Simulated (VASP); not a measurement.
# Lattice of CsAu across functionals and dispersion corrections, part 2 of 3

Which functional gives the lattice of CsAu as experiment finds it, and is a dearer one worth its cost? The start is a cell from a database of measured crystal structures.

VASP 6.6.1, plane waves and PAW; the level of theory is named at each step.

So far. Step 2 (Relaxation with PBEsol): It ends with forces that vanish by symmetry and a pressure of 0.00 GPa. The volume lies -6.5 % from that of the database's start, which holds the thermal and zero-point expansion of its experiment. The conventional cell has a = 4.164 Å.

## (3) Relaxation with LDA

This step: LDA; plane waves and PAW (Cs_sv, Au) (VASP 6.6.1).

LDA, the lowest rung, knows the local density alone.

INCAR reads:

```
SYSTEM = CsAu
PREC = Accurate
ENCUT = 520
EDIFF = 1E-06
NELM = 100
ISMEAR = -1
SIGMA = 0.05
LREAL = .FALSE.
ALGO = Normal
GGA = CA
NBANDS = 16
LASPH = .TRUE.
LORBIT = 11
LWAVE = .FALSE.
LCHARG = .FALSE.
KPAR = 2
IBRION = 2
NSW = 60
ISIF = 3
EDIFFG = -0.01
```

POSCAR reads:

```
CsAu
1.0
    4.2580000000      0.0000000000      0.0000000000
    0.0000000000      4.2580000000      0.0000000000
    0.0000000000      0.0000000000      4.2580000000
Cs Au
1 1
Direct
    0.5000000000      0.5000000000      0.5000000000
    0.0000000000      0.0000000000      0.0000000000
```

KPOINTS reads:

```
Automatic mesh
0
Gamma
5 5 5
0 0 0
```

PAW data sets: Cs_sv and Au (PBE family, release 64).

The run is started by

```bash
> mpirun -np 2 vasp_std
```

Output:

```text
[banner, memory and clock lines left out]
running    2 mpi-ranks, on    1 nodes
 distrk:  each k-point on    1 cores,    2 groups
 distr:  one band on    1 cores,    1 groups

 POSCAR found type information on POSCAR CsAu
 POSCAR found :  2 types and       2 ions
 [... a notice as in an earlier step ...]

 LDA part: xc-table for (Slater(with rela. corr.)+CA(PZ))
 , standard interpolation
 POSCAR, INCAR and KPOINTS ok, starting setup
 FFT: planning ... GRIDC
 FFT: planning ... GRID_SOFT
 FFT: planning ... GRID
 WAVECAR not read
 entering main loop
       N       E                     dE             d eps       ncg     rms          rms(c)
DAV:   1     0.108958070621E+03    0.10896E+03   -0.89164E+03   328   0.107E+03
DAV:   2    -0.722760524686E+00   -0.10968E+03   -0.10265E+03   416   0.201E+02
DAV:   3    -0.596350581137E+01   -0.52407E+01   -0.52314E+01   392   0.463E+01
DAV:   4    -0.600213969831E+01   -0.38634E-01   -0.38632E-01   392   0.432E+00
DAV:   5    -0.600247306213E+01   -0.33336E-03   -0.33336E-03   400   0.390E-01    0.313E+00
DAV:   6    -0.583639765275E+01    0.16608E+00   -0.51405E-01   336   0.489E+00    0.818E-01
DAV:   7    -0.580742787121E+01    0.28970E-01   -0.24133E-02   360   0.946E-01    0.455E-01
DAV:   8    -0.579809586479E+01    0.93320E-02   -0.19331E-02   384   0.882E-01    0.186E-01
DAV:   9    -0.579806876194E+01    0.27103E-04   -0.12234E-03   360   0.197E-01    0.259E-02
DAV:  10    -0.579807341778E+01   -0.46558E-05   -0.15993E-05   416   0.270E-02    0.100E-02
DAV:  11    -0.579807423960E+01   -0.82182E-06   -0.43793E-06   368   0.119E-02
   1 F= -.57980742E+01 E0= -.57980742E+01  d E =-.579807E+01
 curvature:   0.00 expect dE= 0.000E+00 dE for cont linesearch  0.000E+00
 trial: gam= 0.00000 g(F)=  0.000E+00 g(S)=  0.756E-01 ort = 0.000E+00 (trialstep = 0.100E+01)
 search vector abs. value=  0.756E-01
 bond charge predicted
       N       E                     dE             d eps       ncg     rms          rms(c)
DAV:   1    -0.720305933509E+01   -0.14050E+01   -0.21275E+01   320   0.341E+01    0.657E+00
DAV:   2    -0.595852744973E+01    0.12445E+01   -0.60519E+00   320   0.160E+01    0.188E+00
DAV:   3    -0.588013857239E+01    0.78389E-01   -0.17624E-01   336   0.298E+00    0.830E-01
DAV:   4    -0.585863817573E+01    0.21500E-01   -0.85440E-02   336   0.139E+00    0.225E-01
DAV:   5    -0.585853336436E+01    0.10481E-03   -0.45955E-03   320   0.481E-01    0.160E-01
DAV:   6    -0.585861169949E+01   -0.78335E-04   -0.55291E-04   344   0.144E-01    0.348E-02
DAV:   7    -0.585861247639E+01   -0.77690E-06   -0.74117E-05   360   0.628E-02    0.117E-02
DAV:   8    -0.585861137754E+01    0.10988E-05   -0.39295E-06   336   0.157E-02    0.116E-03
DAV:   9    -0.585861139006E+01   -0.12513E-07   -0.68658E-08   160   0.189E-03
   2 F= -.58586114E+01 E0= -.58586114E+01  d E =-.605372E-01
[...]
3 F= -.58798510E+01 E0= -.58798510E+01  d E =-.817768E-01
 curvature:  -1.00 expect dE=-0.469E-03 dE for cont linesearch -0.469E-03
 ZBRENT: extrapolating
 opt :   1.9609  next Energy=    -5.880256 (dE=-0.822E-01)
 bond charge predicted
       N       E                     dE             d eps       ncg     rms          rms(c)
DAV:   1    -0.590502085871E+01   -0.25169E-01   -0.40447E-01   320   0.478E+00    0.932E-01
DAV:   2    -0.588190036175E+01    0.23120E-01   -0.84038E-02   320   0.203E+00    0.270E-01
DAV:   3    -0.588059909627E+01    0.13013E-02   -0.24968E-03   328   0.303E-01    0.156E-01
DAV:   4    -0.588023807803E+01    0.36102E-03   -0.13328E-03   328   0.173E-01    0.372E-02
DAV:   5    -0.588024429850E+01   -0.62205E-05   -0.10365E-04   328   0.774E-02    0.211E-02
DAV:   6    -0.588023911294E+01    0.51856E-05   -0.14703E-05   336   0.285E-02    0.583E-03
DAV:   7    -0.588023885071E+01    0.26223E-06   -0.50224E-06   352   0.144E-02
   4 F= -.58802389E+01 E0= -.58802389E+01  d E =-.821646E-01
 curvature:  -0.86 expect dE=-0.426E-05 dE for cont linesearch -0.426E-05
 trial: gam= 0.00000 g(F)=  0.776E-67 g(S)=  0.495E-05 ort =-0.612E-03 (trialstep = 0.119E+01)
 search vector abs. value=  0.495E-05
 reached required accuracy - stopping structural energy minimisation
```

The job ended after 22 s (2 MPI ranks of AMD EPYC 7R43, shared host; peak memory 0.25 GiB).

From OUTCAR (step 3):

```text
The static configuration has the point symmetry O_h .

 Found     10 irreducible k-points:

   NELECT =      20.0000    total number of electrons

 E-fermi :   2.9367

 k-point     1 :       0.0000    0.0000    0.0000
  band No.  band energies     occupation
    ...
      6      -0.3057      2.00000
      7      -0.3057      2.00000
      8       0.2869      2.00000
      9       0.2869      2.00000
     10       0.2869      2.00000
     11       6.6433      0.00000
     12       6.6433      0.00000
     13       9.7837      0.00000
     14       9.7837      0.00000
     15       9.7837      0.00000
    ...

 k-point     2 :       0.2000    0.0000    0.0000
  band No.  band energies     occupation
    ...
      6      -0.0927      2.00000
      7      -0.0672      2.00000
      8       0.3040      2.00000
      9       0.3146      2.00000
     10       0.3146      2.00000
     11       6.2831      0.00000
     12       6.5779      0.00000
     13       8.4759      0.00000
     14       8.4759      0.00000
     15       9.0765      0.00000
    ...

  Total        0.0082704      0.0082704      0.0082704      0.0000000      0.0000000     -0.0000000
  in kB        0.1991470      0.1991470      0.1991470      0.0000000      0.0000000     -0.0000000
  external PRESSURE =       0.1991470 kB  Pullay stress =       0.0000000 kB

  energy-cutoff  :      520.00
  volume of cell :       66.54
      direct lattice vectors                 reciprocal lattice vectors
     4.052174167 -0.000000000 -0.000000000     0.246781100  0.000000000  0.000000000
    -0.000000000  4.052174167 -0.000000000     0.000000000  0.246781100 -0.000000000
    -0.000000000  0.000000000  4.052174167     0.000000000  0.000000000  0.246781100

 POSITION                                       TOTAL-FORCE (eV/Angst)
 -----------------------------------------------------------------------------------
      2.02609      2.02609      2.02609        -0.000000      0.000000      0.000000
      0.00000      0.00000      0.00000         0.000000     -0.000000      0.000000
 -----------------------------------------------------------------------------------
    total drift:                                0.000000      0.000000     -0.000000

  FREE ENERGIE OF THE ION-ELECTRON SYSTEM (eV)
  ---------------------------------------------------
  free  energy   TOTEN  =        -5.8802388507 eV

  energy  without entropy=       -5.8802388506  energy(sigma->0) =       -5.88023885

 total charge
# of ion       s       p       d       tot
------------------------------------------
    1        1.891   4.618   0.073   6.583
    2        0.833   0.031   8.791   9.655
--------------------------------------------------
tot          2.725   4.649   8.864  16.238

[... 8 parts as in an earlier step ...]

[... 5 further parts left out ...]
```

CONTCAR:

```
CsAu
   1.00000000000000
     4.0521741668796105   -0.0000000000000000   -0.0000000000000000
    -0.0000000000000000    4.0521741668796114   -0.0000000000000000
    -0.0000000000000000    0.0000000000000000    4.0521741668796114
  Cs              Au
     1     1
Direct
     0.5000000000000000    0.5000000000000000    0.5000000000000000
     0.0000000000000000    0.0000000000000000    0.0000000000000000
```

The PAW data sets were made with PBE, though LDA sets exist; this is a small mismatch. After so large a change of volume the plane waves of the start cell no longer fit, so the final stress carries a basis-set error.

Step by step:

```
step  energy less that of the first step (eV)  largest force (eV/Å)  pressure (GPa)  volume (Å³)
   1                                   0.0000                0.0000           -2.12        77.20
   2                                  -0.0605                0.0000           -1.28        71.63
   3                                  -0.0818                0.0000           -0.19        67.24
   4                                  -0.0822                0.0000            0.02        66.54
```

```
conventional cell, symmetrised  before  after   change
                         a (Å)   4.258  4.052   -4.8 %
                         b (Å)   4.258  4.052   -4.8 %
                         c (Å)   4.258  4.052   -4.8 %
              volume (Å³/atom)   38.60  33.27  -13.8 %
```

The relaxed structure:

```xyz
2
Lattice="4.0522 0.0000 0.0000 0.0000 4.0522 0.0000 0.0000 0.0000 4.0522" Properties=species:S:1:pos:R:3 pbc="T T T"
Cs    2.0261    2.0261    2.0261
Au    0.0000    0.0000    0.0000
```

This step gave:

```
free energy (TOTEN)            : -5.880 eV
Fermi energy                   : 2.937 eV
pressure                       : 0.01991 GPa
gap on the k-mesh              : 2.199 eV
least direct gap on the k-mesh : 2.404 eV
```

It ends at 33.27 Å³/atom, -13.8 % from the start, with 0.02 GPa left. The conventional cell has a = 4.052 Å. That is far more than a functional's usual error.

## (4) Relaxation with PBE

This step: PBE; plane waves and PAW (Cs_sv, Au) (VASP 6.6.1).

PBE, the usual starting point, adds the gradient of the density.

INCAR, as its differences from that of step 3:

```diff
@@ -9,3 +9,3 @@
 ALGO = Normal
-GGA = CA
+GGA = PE
 NBANDS = 16
```

POSCAR is that of step 3.

KPOINTS is that of step 3.

The run is started by

```bash
> mpirun -np 2 vasp_std
```

Output:

```text
[banner, memory and clock lines left out]
running    2 mpi-ranks, on    1 nodes
[...]
LDA part: xc-table for (Slater+PW92), standard interpolation
 POSCAR, INCAR and KPOINTS ok, starting setup
[...]
entering main loop
       N       E                     dE             d eps       ncg     rms          rms(c)
DAV:   1     0.111331485336E+03    0.11133E+03   -0.89485E+03   328   0.107E+03
DAV:   2     0.488226099920E+00   -0.11084E+03   -0.10386E+03   416   0.202E+02
DAV:   3    -0.475157428466E+01   -0.52398E+01   -0.52312E+01   384   0.464E+01
DAV:   4    -0.479078115378E+01   -0.39207E-01   -0.39204E-01   392   0.442E+00
[...]
DAV:  10    -0.470046731706E+01   -0.84973E-05   -0.16953E-05   384   0.279E-02    0.103E-02
DAV:  11    -0.470047290104E+01   -0.55840E-05   -0.93981E-06   368   0.210E-02    0.143E-03
DAV:  12    -0.470047329772E+01   -0.39667E-06   -0.33767E-07   264   0.365E-03
   1 F= -.47004733E+01 E0= -.47004733E+01  d E =-.470047E+01
[... from here on, the cycles between the ionic steps are left out ...]
   2 F= -.47131667E+01 E0= -.47131667E+01  d E =-.126934E-01
   3 F= -.47185669E+01 E0= -.47185669E+01  d E =-.180936E-01
   4 F= -.47188520E+01 E0= -.47188520E+01  d E =-.183787E-01
[...]
reached required accuracy - stopping structural energy minimisation
```

Wall time 31 s (2 MPI ranks); peak memory 0.3 GiB.

OUTCAR, selected parts (step 4):

```text
  Total       -0.0067789     -0.0067789     -0.0067789      0.0000000      0.0000000      0.0000000
  in kB       -0.1297868     -0.1297868     -0.1297868      0.0000000      0.0000000      0.0000000
  external PRESSURE =      -0.1297868 kB  Pullay stress =       0.0000000 kB

 POSITION                                       TOTAL-FORCE (eV/Angst)
 -----------------------------------------------------------------------------------
      2.18700      2.18700      2.18700        -0.000000      0.000000      0.000000
      0.00000      0.00000      0.00000         0.000000     -0.000000      0.000000
 -----------------------------------------------------------------------------------
    total drift:                                0.000000      0.000000     -0.000000

  FREE ENERGIE OF THE ION-ELECTRON SYSTEM (eV)
  ---------------------------------------------------
  free  energy   TOTEN  =        -4.7188519803 eV

  energy  without entropy=       -4.7188519801  energy(sigma->0) =       -4.71885198

[... 2 parts as in an earlier step ...]

[... 2 further parts left out ...]
[key lines of the parts left out:]
E-fermi :   2.0233
```

The steps of the relaxation:

```
step  energy less that of the first step (eV)  largest force (eV/Å)  pressure (GPa)  volume (Å³)
   1                                   0.0000                0.0000            1.00        77.20
   2                                  -0.0127                0.0000            0.52        79.91
   3                                  -0.0181                0.0000           -0.10        84.48
   4                                  -0.0184                0.0000           -0.01        83.68
```

```
conventional cell, symmetrised  before  after  change
                         a (Å)   4.258  4.374  +2.7 %
                         b (Å)   4.258  4.374  +2.7 %
                         c (Å)   4.258  4.374  +2.7 %
              volume (Å³/atom)   38.60  41.84  +8.4 %
```

Final coordinates:

```xyz
2
Lattice="4.3740 0.0000 0.0000 0.0000 4.3740 0.0000 0.0000 0.0000 4.3740" Properties=species:S:1:pos:R:3 pbc="T T T"
Cs    2.1870    2.1870    2.1870
Au    0.0000    0.0000    0.0000
```

It ends at 41.84 Å³/atom, +8.4 % from the start, with -0.01 GPa left. The conventional cell has a = 4.374 Å.

## (5) Relaxation with r2SCAN

This step: r2SCAN; plane waves and PAW (Cs_sv, Au) (VASP 6.6.1).

r2SCAN adds the kinetic-energy density, costs more than a GGA and is run with LASPH.

INCAR, as its differences from that of step 4:

```diff
@@ -9,5 +9,5 @@
 ALGO = Normal
-GGA = PE
+METAGGA = R2SCAN
+LASPH = .TRUE.
 NBANDS = 16
-LASPH = .TRUE.
 LORBIT = 11
```

POSCAR is that of step 4.

KPOINTS is that of step 4.

The run is started by

```bash
> mpirun -np 2 vasp_std
```

Output:

```text
[banner, memory and clock lines left out]
running    2 mpi-ranks, on    1 nodes
[...]
[... a notice as in an earlier step ...]

 LDA part: xc-table for (None), standard interpolation
 POSCAR, INCAR and KPOINTS ok, starting setup
[...]
entering main loop
       N       E                     dE             d eps       ncg     rms          rms(c)
DAV:   1     0.356334356380E+02    0.35633E+02   -0.91185E+03   328   0.109E+03
DAV:   2    -0.770497231896E+02   -0.11268E+03   -0.10548E+03   400   0.206E+02
DAV:   3    -0.824130863918E+02   -0.53634E+01   -0.53521E+01   400   0.476E+01
DAV:   4    -0.824527108272E+02   -0.39624E-01   -0.39622E-01   400   0.439E+00
[...]
DAV:  11    -0.763444804005E+02    0.14745E-02   -0.69685E-03   344   0.538E-01    0.241E-02
DAV:  12    -0.763445000768E+02   -0.19676E-04   -0.13344E-04   344   0.638E-02    0.530E-03
DAV:  13    -0.763445002445E+02   -0.16767E-06   -0.32900E-06   368   0.142E-02
   1 F= -.76344500E+02 E0= -.76344500E+02  d E =-.763445E+02
[...]
DAV:   6    -0.763450746278E+02    0.45501E-05   -0.79057E-06   352   0.194E-02    0.323E-03
DAV:   7    -0.763450751822E+02   -0.55442E-06   -0.70608E-07   176   0.560E-03
   2 F= -.76345075E+02 E0= -.76345075E+02  d E =-.574938E-03
 trial-energy change:   -0.000575  1 .order   -0.000699   -0.001061   -0.000338
 step:   1.4670(harm=  1.4670)  dis= 0.00000  next Energy=   -76.345278 (dE=-0.778E-03)
[...]
N       E                     dE             d eps       ncg     rms          rms(c)
DAV:   1    -0.763482711522E+02   -0.31965E-02   -0.60169E-02   320   0.184E+00    0.375E-01
DAV:   2    -0.763453383766E+02    0.29328E-02   -0.10588E-02   320   0.691E-01    0.104E-01
DAV:   3    -0.763452180267E+02    0.12035E-03   -0.37004E-04   344   0.123E-01    0.744E-02
DAV:   4    -0.763451647645E+02    0.53262E-04   -0.17107E-04   344   0.661E-02    0.982E-03
DAV:   5    -0.763451614924E+02    0.32720E-05   -0.16758E-05   336   0.295E-02    0.103E-02
DAV:   6    -0.763451596079E+02    0.18846E-05   -0.20175E-06   264   0.978E-03    0.167E-03
DAV:   7    -0.763451599491E+02   -0.34126E-06   -0.24812E-07   160   0.314E-03
   3 F= -.76345160E+02 E0= -.76345160E+02  d E =-.659705E-03
[...]
reached required accuracy - stopping structural energy minimisation
```

Elapsed: 83 s, on 2 MPI ranks; peak memory 0.3 GiB; 2.7 min of CPU time.

(Part 2 of 3 ends here.)

[Lines on the potential files, build, host, timing and source positions are cut from VASP's logs without a mark.]

[Logs are printed without paths, hosts, clocks, repeated set-up lines and the standing remarks that a program may print on its own settings, such as how far it seeks lower states.]

[Hosts, paths, dates, database ids (printed as entryN), source tags and the programs' standing remarks are cut or masked in the printed files.]

[A measured line is paired with the nearest computed mode of its activity, which favours agreement.]

[In band tables of VASP the shares of atoms and orbitals are scaled to a sum of 1 inside the atoms' spheres.]
